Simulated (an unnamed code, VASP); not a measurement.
# TiNi: VASP beside the unnamed code, part 2 of 2

Aim: how closely do two programs agree when they are given the same cell, functional and k mesh? The cell is taken from a series of VASP runs on this material, whose earlier steps may have relaxed, scaled or displaced it; both programs get it as it stands.

VASP 6.6.1 and the unnamed code.

So far: The structure; the unnamed code: relaxation of cell and atoms, PBEsol with D3(BJ).

## Step 3: VASP: relaxation of cell and atoms, PBEsol with D3(BJ)

Level of this step: PBEsol with D3(BJ), spin-polarised from a ferromagnetic start; plane waves and PAW (Ni, Ti_sv) (VASP).

The same cell, functional, mesh and smearing now go to VASP, with its own data sets and cutoff.

Lines of VASP's logs that name or quote its potential files are left out.

Input file INCAR:

```
SYSTEM = TiNi
PREC = Accurate
ENCUT = 450
EDIFF = 1E-06
NELM = 100
ISMEAR = 1
SIGMA = 0.1
LREAL = .FALSE.
ALGO = Normal
GGA = PS
IVDW = 12
NBANDS = 18
ISPIN = 2
MAGMOM = 1 1
LMAXMIX = 4
LORBIT = 11
LWAVE = .FALSE.
LCHARG = .FALSE.
KPAR = 2
IBRION = 2
NSW = 50
ISIF = 3
EDIFFG = -0.01
```

Input file POSCAR:

```
TiNi
1.0
    2.9302789605      0.0000000000      0.0000000000
    0.0000000000      2.9302789605      0.0000000000
    0.0000000000      0.0000000000      2.9302789605
Ni Ti
1 1
Direct
    0.0000000000      0.0000000000      0.0000000000
    0.5000000000      0.5000000000      0.5000000000
```

Input file KPOINTS:

```
Automatic mesh
0
Gamma
10 10 10
0 0 0
```

The projector-augmented-wave data sets are Ni and Ti_sv (PBE family, release 64).

Started as:

```
$ mpirun -np 2 vasp_std
```

Numbers of over 12 decimals in the logs are rounded to 6 here.

The log of the run:

```text
[banner, memory and clock lines left out]
running    2 mpi-ranks, on    1 nodes
 distrk:  each k-point on    1 cores,    2 groups
 distr:  one band on    1 cores,    1 groups

 POSCAR found type information on POSCAR NiTi
 POSCAR found :  2 types and       2 ions
|                                                                             |
|               ----> ADVICE to this user running VASP <----                  |
|                                                                             |
|     You enforced a specific xc type in the INCAR file but a different       |
|     [... a line on the potential file left out ...]
|     I HOPE YOU KNOW WHAT YOU ARE DOING!                                     |
|                                                                             |

 LDA part: xc-table for (Slater+PW92), standard interpolation
 POSCAR, INCAR and KPOINTS ok, starting setup
 FFT: planning ... GRIDC
 FFT: planning ... GRID_SOFT
 FFT: planning ... GRID
 WAVECAR not read
 entering main loop
       N       E                     dE             d eps       ncg     rms          rms(c)
DAV:   1     0.157558175523E+03    0.15756E+03   -0.10114E+04  4152   0.146E+03
DAV:   2    -0.383104967131E+01   -0.16139E+03   -0.15697E+03  4082   0.340E+02
DAV:   3    -0.168778691840E+02   -0.13047E+02   -0.12844E+02  6306   0.928E+01
DAV:   4    -0.174099831736E+02   -0.53211E+00   -0.52636E+00  4810   0.154E+01
DAV:   5    -0.174284076356E+02   -0.18424E-01   -0.18414E-01  4896   0.273E+00    0.162E+01
DAV:   6    -0.164289310785E+02    0.99948E+00   -0.16991E+01  4314   0.624E+01    0.105E+01
DAV:   7    -0.160791568479E+02    0.34977E+00   -0.12538E+01  5056   0.481E+01    0.125E+01
DAV:   8    -0.151970206811E+02    0.88214E+00   -0.56474E+00  5000   0.270E+01    0.197E+00
DAV:   9    -0.151887755275E+02    0.82452E-02   -0.22045E-01  5904   0.598E+00    0.140E+00
DAV:  10    -0.151882883944E+02    0.48713E-03   -0.27168E-02  4622   0.183E+00    0.786E-01
DAV:  11    -0.151863532739E+02    0.19351E-02   -0.72179E-03  5608   0.108E+00    0.244E-01
DAV:  12    -0.151862850444E+02    0.68230E-04   -0.88248E-04  5502   0.307E-01    0.105E-01
DAV:  13    -0.151862683206E+02    0.16724E-04   -0.29663E-04  5244   0.175E-01    0.200E-02
DAV:  14    -0.151862644316E+02    0.38890E-05   -0.23432E-05  4402   0.567E-02    0.156E-02
DAV:  15    -0.151862636580E+02    0.77364E-06   -0.68758E-07  2600   0.102E-02
   1 F= -.16327206E+02 E0= -.16327150E+02  d E =-.163272E+02  mag=    -0.0002
 curvature:   0.00 expect dE= 0.000E+00 dE for cont linesearch  0.000E+00
 trial: gam= 0.00000 g(F)=  0.000E+00 g(S)=  0.275E-03 ort = 0.000E+00 (trialstep = 0.100E+01)
 search vector abs. value=  0.275E-03
 bond charge predicted
       N       E                     dE             d eps       ncg     rms          rms(c)
DAV:   1    -0.151885749831E+02   -0.23106E-02   -0.11649E-01  4630   0.486E+00    0.829E-01
DAV:   2    -0.151999086969E+02   -0.11334E-01   -0.13618E-01  4288   0.528E+00    0.140E+00
DAV:   3    -0.151812470954E+02    0.18662E-01   -0.80529E-02  5040   0.408E+00    0.244E-01
DAV:   4    -0.151807983894E+02    0.44871E-03   -0.17158E-03  5974   0.454E-01    0.805E-02
DAV:   5    -0.151808305878E+02   -0.32198E-04   -0.22661E-04  5430   0.821E-02    0.520E-02
DAV:   6    -0.151808832493E+02   -0.52661E-04   -0.13387E-04  6524   0.705E-02    0.162E-02
DAV:   7    -0.151808863440E+02   -0.30947E-05   -0.10279E-05  4392   0.261E-02    0.233E-03
DAV:   8    -0.151808864032E+02   -0.59177E-07   -0.36037E-07  2604   0.484E-03
   2 F= -.16326954E+02 E0= -.16326909E+02  d E =0.251239E-03  mag=     0.0000
 trial-energy change:    0.000251  1 .order    0.000133   -0.000275    0.000542
 step:   0.1988(harm=  0.3367)  dis= 0.00000  next Energy=   -16.327232 (dE=-0.264E-04)
 bond charge predicted
       N       E                     dE             d eps       ncg     rms          rms(c)
DAV:   1    -0.151902320530E+02   -0.93457E-02   -0.74971E-02  4592   0.391E+00    0.669E-01
DAV:   2    -0.151975630923E+02   -0.73310E-02   -0.87544E-02  4288   0.421E+00    0.117E+00
DAV:   3    -0.151855670944E+02    0.11996E-01   -0.57973E-02  5076   0.332E+00    0.213E-01
DAV:   4    -0.151852050297E+02    0.36206E-03   -0.12027E-03  5984   0.394E-01    0.747E-02
DAV:   5    -0.151852127393E+02   -0.77096E-05   -0.16624E-04  5604   0.765E-02    0.433E-02
DAV:   6    -0.151852430400E+02   -0.30301E-04   -0.67185E-05  6304   0.464E-02    0.190E-02
DAV:   7    -0.151852449112E+02   -0.18712E-05   -0.11683E-05  5038   0.320E-02    0.233E-03
DAV:   8    -0.151852449466E+02   -0.35383E-07   -0.68281E-07  3144   0.654E-03
   3 F= -.16327203E+02 E0= -.16327148E+02  d E =0.269264E-05  mag=    -0.0000
 curvature:  -0.16 expect dE=-0.389E-05 dE for cont linesearch -0.389E-05
 trial: gam= 0.00000 g(F)=  0.138E-64 g(S)=  0.242E-04 ort =-0.815E-04 (trialstep = 0.840E+00)
 search vector abs. value=  0.242E-04
 reached required accuracy - stopping structural energy minimisation
```

Parts of OUTCAR (step 3):

```text
ion  position               nearest neighbor table
   1  0.000  0.000  0.000-   2 2.54   2 2.54   2 2.54   2 2.54   2 2.54   2 2.54   2 2.54   2 2.54

  LATTYP: Found a simple cubic cell.
 ALAT       =     2.9302789605

 Subroutine GETGRP returns: Found 48 space group operations
 (whereof 48 operations were pure point group operations)

The static configuration has the point symmetry O_h .

 Found     56 irreducible k-points:

   k-points           NKPTS =     56   k-points in BZ     NKDIM =     56   number of bands    NBANDS=     18

   dimension x,y,z NGX =    20 NGY =   20 NGZ =   20
   dimension x,y,z NGXF=    40 NGYF=   40 NGZF=   40

   ENCUT  =  450.0 eV  33.07 Ry    5.75 a.u.   5.07  5.07  5.07*2*pi/ulx,y,z

   NELECT =      22.0000    total number of electrons

 k-points in reciprocal lattice and weights: Automatic mesh
   0.00000000  0.00000000  0.00000000       0.001
   0.10000000  0.00000000  0.00000000       0.006
   0.20000000  0.00000000  0.00000000       0.006
   0.30000000  0.00000000  0.00000000       0.006
   0.40000000  0.00000000  0.00000000       0.006
   0.50000000  0.00000000  0.00000000       0.003
   0.10000000  0.10000000  0.00000000       0.012
   0.20000000  0.10000000  0.00000000       0.024
   0.30000000  0.10000000  0.00000000       0.024
[...]
0.50000000  0.50000000  0.40000000       0.006
   0.50000000  0.50000000  0.50000000       0.001

 Edisp (eV)   -1.14607

 average (electrostatic) potential at core
       1 -81.3004       2 -70.5454

 E-fermi :  10.2874

 spin component 1
 k-point     1 :       0.0000    0.0000    0.0000
  band No.  band energies     occupation
    ...
      6       6.0133      1.00000
      7       6.0133      1.00000
      8       8.0979      1.00000
      9       8.0979      1.00000
     10       8.0979      1.00000
     11      10.7190     -0.00000
     12      10.7190     -0.00000
     13      13.0631      0.00000
     14      13.0631      0.00000
     15      13.0631      0.00000
    ...

 k-point     2 :       0.1000    0.0000    0.0000
  band No.  band energies     occupation
    ...
      6       6.0982      1.00000
      7       6.1043      1.00000
      8       8.0836      1.00000
      9       8.0836      1.00000
     10       8.1271      1.00000
     11      10.6277     -0.00001
     12      10.7544     -0.00000
     13      12.7819      0.00000
     14      12.7819      0.00000
     15      13.0270      0.00000
    ...

 k-point     3 :       0.2000    0.0000    0.0000
  band No.  band energies     occupation
    ...
      6       6.3315      1.00000
      7       6.3406      1.00000
      8       8.0499      1.00000
      9       8.0499      1.00000
     10       8.2058      1.00000
     11      10.3666      0.01206
     12      10.7934     -0.00000
     13      12.1586     -0.00000
     14      12.1586     -0.00000
     15      12.9301      0.00000
    ...

 k-point     4 :       0.3000    0.0000    0.0000
  band No.  band energies     occupation
    ...
      7       6.6978      1.00000
      8       8.0161      1.00000
      9       8.0161      1.00000
     10       8.3080      1.00000
     11       9.9828      1.00007
     12      10.6019     -0.00004
     13      11.5227     -0.00000
     14      11.5227     -0.00000
     15      12.8056      0.00000
     16      15.1840      0.00000
    ...

 k-point     5 :       0.4000    0.0000    0.0000
  band No.  band energies     occupation
    ...
      8       7.9964      1.00000
      9       7.9964      1.00000
     10       8.3952      1.00000
     11       9.5864      1.00000
     12      10.0244      1.00063
     13      11.0724     -0.00000
     14      11.0724     -0.00000
     15      12.7005      0.00000
     16      14.5106      0.00000
     17      24.6158      0.00000
    ...

 k-point     6 :       0.5000    0.0000    0.0000
  band No.  band energies     occupation
    ...
      8       7.9909      1.00000
      9       7.9909      1.00000
     10       8.4296      1.00000
     11       9.3969      1.00000
     12       9.6516      1.00000
     13      10.9105     -0.00000
     14      10.9105     -0.00000
     15      12.6591      0.00000
     16      14.3826      0.00000
     17      24.5639      0.00000
    ...

 Edisp (eV)   -1.14196

  Total       0.01828     0.01828     0.01828    -0.00000    -0.00000     0.00000
  in kB       1.16498     1.16498     1.16498    -0.00000    -0.00000     0.00000
  external pressure =        1.16 kB  Pullay stress =        0.00 kB

  energy-cutoff  :      450.00
  volume of cell :       25.14
      direct lattice vectors                 reciprocal lattice vectors
     2.929413081  0.000000000 -0.000000000     0.341365308 -0.000000000  0.000000000
     0.000000000  2.929413081  0.000000000    -0.000000000  0.341365308 -0.000000000
    -0.000000000  0.000000000  2.929413081     0.000000000 -0.000000000  0.341365308

 POSITION                                       TOTAL-FORCE (eV/Angst)
 -----------------------------------------------------------------------------------
      0.00000      0.00000      0.00000        -0.000000     -0.000000      0.000000
      1.46471      1.46471      1.46471         0.000000      0.000000      0.000000
 -----------------------------------------------------------------------------------
    total drift:                               -0.000000      0.000000      0.000000

  FREE ENERGIE OF THE ION-ELECTRON SYSTEM (eV)
  ---------------------------------------------------
  free  energy   TOTEN  =       -16.3272029011 eV

  energy  without entropy=      -16.3270390722  energy(sigma->0) =      -16.32714829

 reached required accuracy - stopping structural energy minimisation

 total charge
# of ion       s       p       d       tot
------------------------------------------
    1        0.613   0.526   8.342   9.482
    2        2.255   6.190   1.904  10.349
--------------------------------------------------
tot          2.868   6.717  10.246  19.831

 magnetization (x)
# of ion       s       p       d       tot
------------------------------------------
    1       -0.000  -0.000  -0.000  -0.000
    2       -0.000   0.000  -0.000  -0.000
--------------------------------------------------
tot         -0.000  -0.000  -0.000  -0.000

[... 3 further parts left out ...]
```

The moments of VASP's start collapse, so its state is non-magnetic. LASPH is off, so gradient terms of the non-spherical density inside the spheres are left out; for open d or f shells this can shift gaps and moments. Dispersion corrections of this kind ignore metallic screening and tend to overbind metals.

## Step 4: Differences

Known differences besides the potentials themselves: both relaxations stop at a tolerance, which leaves soft axes loose, and VASP keeps its plane-wave basis; the data sets hold 30 valence electrons in the unnamed code (default PAW (the set named soft_2) files) and 22 in VASP; the cutoff is 420 eV in the unnamed code and 450 eV in VASP; the unnamed code makes its cores anew for this functional, VASP keeps those of its PBE data sets; VASP leaves aspherical gradient terms in its spheres out (LASPH is not set), the unnamed code keeps them; the unnamed code adds a Pulay correction to the stress that steers its cell, VASP none. Total energies have different zeros and are not compared.

Both answers:

```
                                         quantity  unnamed  VASP  difference
                                      volume (Å³)   25.23  25.14     +0.36 %
edge a after relaxation, in the typed setting (Å)   2.933  2.929     +0.12 %
```

The walks stopped with 0.00 GPa left in the unnamed code and 0.12 GPa in VASP; each walk ends within a tolerance, so the volume difference is uncertain by about these residues over the bulk modulus, most in soft cells.

## Step 5: Results

| Property | Result |
| --- | --- |
| difference in volume (relaxation of cell and atoms, PBEsol with D3(BJ)) | 0.36 % |

**Reading.** The difference in volume is 0.36 % (relaxation of cell and atoms, PBEsol with D3(BJ)), within the 1.2 % picked in this series as the mark of a large difference, as far as the stopping tolerances let one tell. How closely two codes agree says nothing of how well the functional describes the real material.

[Lines on the potential files, build, host, timing and source positions are cut from VASP's logs without a mark.]

[Logs are printed without paths, hosts, clocks, repeated set-up lines and the standing remarks that a program may print on its own settings, such as how far it seeks lower states.]

[Hosts, paths, dates, database ids (printed as entryN), source tags and the programs' standing remarks are cut or masked in the printed files.]
